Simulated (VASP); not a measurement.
# LiCd (Fd-3m) in VASP: further runs, part 3 of 3

VASP 6.6.1. Earlier steps stand in the parts before.

## (4) Single point, r2SCAN

This run uses another cell than the first one, of 19.61 Å³/atom, 1.039 times its volume.

File POSCAR:

```
LiCd
1.0
    0.0000000000      3.3977781617      3.3977781617
    3.3977781617      0.0000000000      3.3977781617
    3.3977781617      3.3977781617      0.0000000000
Li Cd
2 2
Direct
    0.2500000000      0.2500000000      0.2500000000
    0.0000000000      0.0000000000      0.0000000000
    0.7500000000      0.7500000000      0.7500000000
    0.5000000000      0.5000000000      0.5000000000
```

File INCAR.step1:

```
PREC = Accurate
ENCUT = 520
ISMEAR = -1
SIGMA = 0.1
LREAL = F
LASPH = T
NELM = 60
NBANDS = 23
GGA = PE
ALGO = Normal
EDIFF = 1E-4
LWAVE = T
LCHARG = F
```

File INCAR.step2:

```
PREC = Accurate
ENCUT = 520
EDIFF = 1E-7
ISMEAR = -1
SIGMA = 0.1
LREAL = F
LASPH = T
NELM = 60
ALGO = Normal
ISIF = 2
LWAVE = F
LCHARG = T
METAGGA = R2SCAN
LMIXTAU = T
LELF = T
LVHAR = T
NBANDS = 23
ISTART = 1
```

File KPOINTS:

```
Automatic mesh
0
Gamma
  6 6 6
```

Potentials or basis: VASP PAW PBE potentials, release 64 (Li_sv, Cd).

Started as:

```bash
$ cat potpaw_PBE.64/Li_sv/POTCAR potpaw_PBE.64/Cd/POTCAR > POTCAR
$ cp INCAR.step1 INCAR
$ mpirun -np 1 vasp_std > vasp.out
$ cp INCAR.step2 INCAR
$ mpirun -np 1 vasp_std > vasp.out
```

OUTCAR:

```text
PREC = Accurate
   ENCUT = 520
   EDIFF = 1E-7
   ISMEAR = -1
   LREAL = F
   LASPH = T
   NELM = 60
   ISIF = 2
   METAGGA = R2SCAN
   ISTART = 1

 ion  position               nearest neighbor table
   1  0.250  0.250  0.250-   4 2.94   4 2.94   4 2.94   4 2.94
   2  0.000  0.000  0.000-   3 2.94   3 2.94   3 2.94   3 2.94
   3  0.750  0.750  0.750-   4 2.94   4 2.94   4 2.94   2 2.94   4 2.94   2 2.94   2 2.94   2 2.94

   4  0.500  0.500  0.500-   1 2.94   1 2.94   1 2.94   1 2.94   3 2.94   3 2.94   3 2.94   3 2.94

  LATTYP: Found a face centered cubic cell.
 ALAT       =     6.7955563234

  Lattice vectors:

 A1 = (   0.0000000000,   3.3977781617,   3.3977781617)
 A2 = (   3.3977781617,   0.0000000000,   3.3977781617)
 A3 = (   3.3977781617,   3.3977781617,   0.0000000000)

Analysis of symmetry for initial positions (statically):
=====================================================================
 Subroutine PRICEL returns:
 Original cell was already a primitive cell.

 Routine SETGRP: Setting up the symmetry group for a
 face centered cubic supercell.

 Subroutine GETGRP returns: Found 48 space group operations
 (whereof 24 operations were pure point group operations)
 out of a pool of 48 trial point group operations.

The static configuration has the point symmetry T_d .
 The point group associated with its full space group is O_h .

Analysis of symmetry for dynamics (positions and initial velocities):
=====================================================================
 Subroutine PRICEL returns:
 Original cell was already a primitive cell.

 Routine SETGRP: Setting up the symmetry group for a
 face centered cubic supercell.

 Subroutine GETGRP returns: Found 48 space group operations
 (whereof 24 operations were pure point group operations)
 out of a pool of 48 trial point group operations.

The dynamic configuration has the point symmetry T_d .
 The point group associated with its full space group is O_h .

 Subroutine INISYM returns: Found 48 space group operations
 (whereof 24 operations are pure point group operations),
 and found     1 'primitive' translations

----------------------------------------------------------------------------------------

                                     Primitive cell

  volume of cell :      78.4540

  direct lattice vectors                    reciprocal lattice vectors
     0.000000000  3.397778162  3.397778162    -0.147154987  0.147154987  0.147154987
     3.397778162  0.000000000  3.397778162     0.147154987 -0.147154987  0.147154987
     3.397778162  3.397778162  0.000000000     0.147154987  0.147154987 -0.147154987

  length of vectors
     4.805183958  4.805183958  4.805183958     0.254879913  0.254879913  0.254879913

  position of ions in fractional coordinates (direct lattice)
     0.250000000  0.250000000  0.250000000
     0.000000000  0.000000000  0.000000000
     0.750000000  0.750000000  0.750000000
     0.500000000  0.500000000  0.500000000

  ion indices of the primitive-cell ions
   primitive index   ion index
                 1           1
                 2           2
                 3           3
                 4           4

----------------------------------------------------------------------------------------

 KPOINTS: Automatic mesh

Automatic generation of k-mesh.
 Grid dimensions read from file:
 generate k-points for:    6    6    6

 Generating k-lattice:

  Cartesian coordinates                     Fractional coordinates (reciprocal lattice)
    -0.024525831  0.024525831  0.024525831     0.166666667  0.000000000  0.000000000
     0.024525831 -0.024525831  0.024525831     0.000000000  0.166666667  0.000000000
     0.024525831  0.024525831 -0.024525831     0.000000000  0.000000000  0.166666667

  Length of vectors
     0.042479986  0.042479986  0.042479986

  Shift w.r.t. Gamma in fractional coordinates (k-lattice)
     0.000000000  0.000000000  0.000000000

 Subroutine IBZKPT returns following result:
 ===========================================

 Found     16 irreducible k-points:

 Following reciprocal coordinates:
            Coordinates               Weight
  0.000000  0.000000  0.000000      1.000000
  0.166667  0.000000  0.000000      8.000000
  0.333333  0.000000  0.000000      8.000000
  0.500000  0.000000  0.000000      4.000000
  0.166667  0.166667  0.000000      6.000000
  0.333333  0.166667  0.000000     24.000000
[... 8 lines left out ...]
 -0.333333  0.333333  0.166667     24.000000
 -0.333333  0.500000  0.166667     12.000000
   k-points           NKPTS =     16   k-points in BZ     NKDIM =     16   number of bands    NBANDS=     23
   number of dos      NEDOS =    301   number of ions     NIONS =      4
   total plane-waves  NPLWV =  46656
   dimension x,y,z NGX =    36 NGY =   36 NGZ =   36
   dimension x,y,z NGXF=    72 NGYF=   72 NGZF=   72
   ions per type =               2   2
   NGX,Y,Z   is equivalent  to a cutoff of  12.45, 12.45, 12.45 a.u.
   NGXF,Y,Z  is equivalent  to a cutoff of  24.91, 24.91, 24.91 a.u.
 SYSTEM =  unknown system
   PREC   = accura    normal or accurate (medium, high low for compatibility)
   ISTART =      1    job   : 0-new  1-cont  2-samecut
   ICHARG =      0    charge: 1-file 2-atom 10-const
   ISPIN  =      1    spin polarized calculation?
   LNONCOLLINEAR =      F non collinear calculations
   LSORBIT =      F    spin-orbit coupling
   LASPH  =      T    aspherical Exc in radial PAW
   ENCUT  =  520.0 eV  38.22 Ry    6.18 a.u.   8.93  8.93  8.93*2*pi/ulx,y,z
   NELM   =     60;   NELMIN=  2; NELMDL=  0     # of ELM steps
   EDIFF  = 0.1E-06   stopping-criterion for ELM
   LREAL  =      F    real-space projection
   EDIFFG = 0.1E-05   stopping-criterion for IOM
   NSW    =      0    number of steps for IOM
   IBRION =     -1    ionic relax: 0-MD 1-quasi-New 2-CG
   NFREE  =      0    steps in history (QN), initial steepest desc. (CG)
   ISIF   =      2    stress and relaxation
   ISYM   =      2    0-nonsym 1-usesym 2-fastsym
   POTIM  = 0.5000    time-step for ionic-motion
   TEBEG  =    0.0;   TEEND  =   0.0 temperature during run
   PSTRESS=    0.0 pullay stress
   NELECT =      30.0000    total number of electrons
   NUPDOWN=      -1.0000    fix difference up-down
   EMIN   =  10.00;   EMAX   =-10.00  energy-range for DOS
   EFERMI =   0.00;   METHOD = LEGACY
   ISMEAR =    -1;   SIGMA  =   0.10  broadening in eV -4-tet -1-fermi 0-gaus
   EFERMI_NEDOS =   21; number of points for ismear=-14 and -15
   IALGO  =     38    algorithm
   IMIX   =      4    mixing-type and parameters
     AMIX     =   0.40;   BMIX     =  1.00
     AMIX_MAG =   1.60;   BMIX_MAG =  1.00
  volume/ion in A,a.u.               =      19.61       132.36
  Fermi-wavevector in a.u.,A,eV,Ry     =   1.188257  2.245479 19.210797  1.411954
  Thomas-Fermi vector in A             =   2.324390
   LORBIT       =      0    0 simple, 1 ext, 2 COOP (PROOUT), +10 PAW based schemes
   METAGGA = R2SCAN    functional components
   LHFCALC =     F    Hartree Fock is set to
   AEXX    =    0.0000 exact exchange contribution
   IVDW    =     0    specifies the selected vdW correction
   LEPSILON=     F    determine dielectric tensor
   LRPA    =     F    only Hartree local field effects (RPA)
 non-spin polarized calculation
  energy-cutoff  :      520.00
  volume of cell :       78.45
 maximum number of plane-waves:      2126
   NGX = 17   NGY = 17   NGZ = 17

 number of electron      29.9999987 magnetization

 Free energy of the ion-electron system (eV)
  ---------------------------------------------------
  ext. energy  EPLUGINS =         0.00000000
  ---------------------------------------------------
  free energy    TOTEN  =       -46.05084393 eV

  energy without entropy =      -45.99852008  energy(sigma->0) =      -46.02468201

 E-fermi :   1.7745     XC(G=0): -10.0763

 val. band max:        1.7386196554   @ k =   0.5000   0.1667   0.0000
 cond. band min:       1.7745819437   @ k =  -0.1667   0.1667   0.0000
 fundamental gap:      0.0359622884
 Fermi energy:         1.7745269074

 k-point     1 :       0.0000    0.0000    0.0000
  band No.  band energies     occupation
      1     -46.4588      2.00000
      2     -46.4403      2.00000
      3      -7.5159      2.00000
      4      -7.5158      2.00000
      5      -7.5158      2.00000
      6      -7.4896      2.00000
[... 405 lines left out ...]
     22      11.7336      0.00000
     23      12.8171      0.00000

------------------------ aborting loop because EDIFF is reached ----------------------------------------

  FORCE on cell =-STRESS in cart. coord.  units (eV):
  Direction    XX          YY          ZZ          XY          YZ          ZX
  --------------------------------------------------------------------------------------
  -------------------------------------------------------------------------------------
  Total       -0.9853024     -0.9853024     -0.9853024     -0.0000000     -0.0000000      0.0000000
  in kB      -20.1217192    -20.1217192    -20.1217192     -0.0000000     -0.0000000      0.0000000
  external PRESSURE =     -20.1217192 kB  Pullay stress =       0.0000000 kB

 VOLUME and BASIS-vectors are now :
 -----------------------------------------------------------------------------
  energy-cutoff  :      520.00
  volume of cell :       78.45
      direct lattice vectors                 reciprocal lattice vectors
     0.000000000  3.397778162  3.397778162    -0.147154987  0.147154987  0.147154987
     3.397778162  0.000000000  3.397778162     0.147154987 -0.147154987  0.147154987
     3.397778162  3.397778162  0.000000000     0.147154987  0.147154987 -0.147154987

 POSITION                                       TOTAL-FORCE (eV/Angst)
 -----------------------------------------------------------------------------------
      1.69889      1.69889      1.69889         0.000000      0.000000     -0.000000
      0.00000      0.00000      0.00000        -0.000000     -0.000000     -0.000000
      5.09667      5.09667      5.09667        -0.000000     -0.000000     -0.000000
      3.39778      3.39778      3.39778         0.000000      0.000000      0.000000
 -----------------------------------------------------------------------------------
    total drift:                                0.000000      0.000000      0.000000

  FREE ENERGIE OF THE ION-ELECTRON SYSTEM (eV)
  ---------------------------------------------------
  free  energy   TOTEN  =       -46.0508439331 eV

  energy  without entropy=      -45.9985200834  energy(sigma->0) =      -46.02468201
```

Wall time 95 s (1 thread of Intel Xeon 6975P-C (Granite Rapids), shared host); peak memory 0.22 GiB.

Results:

```
Free energy            : -46.0508 eV
Band gap on the k mesh : none (metal or under the smearing width)
```

Levels at points of the mesh, in eV from the Fermi level:
| k point | band 13 | band 14 | band 15 | band 16 | band 17 | band 18 |
| --- | --- | --- | --- | --- | --- | --- |
| (0.00, 0.00, 0.00) | -7.23 | 3.37 | 3.37 | 3.37 | 3.42 | 3.42 |
| (0.50, 0.00, 0.00) | -5.23 | -3.59 | 1.66 | 1.66 | 3.08 | 3.08 |
| (0.50, 0.50, 0.00) | -3.86 | -3.86 | -0.87 | -0.87 | 2.49 | 2.49 |

Caveat: the cutoff is under 1.25 times the usual one of these potentials, so pressure, stress and relaxed cells hold a basis-set (Pulay) error; the PAW data sets were made with another functional, which shifts forces and pressure a little.

## (5) Overview

```csv
cell,gap on the mesh (eV)
"Fd-3m, 18.87 Å³/atom",none
"Fd-3m, 19.24 Å³/atom",none
"Fd-3m, 19.61 Å³/atom",none
```

Alike in all rows: task single point; level r2SCAN; potentials or basis VASP PAW PBE potentials, release 64 (Li_sv, Cd); no spin polarisation; k mesh 6 × 6 × 6; cutoff (eV) 520; smearing fermi-dirac 0.1 eV.

Every run on the cell as given and a fine mesh finds a metal.

Caveats: the cutoff is under 1.25 times the usual one of these potentials, so pressure, stress and relaxed cells hold a basis-set (Pulay) error; the PAW data sets were made with another functional, which shifts forces and pressure a little.

Absolute energies hang on the potentials; compare differences alone.
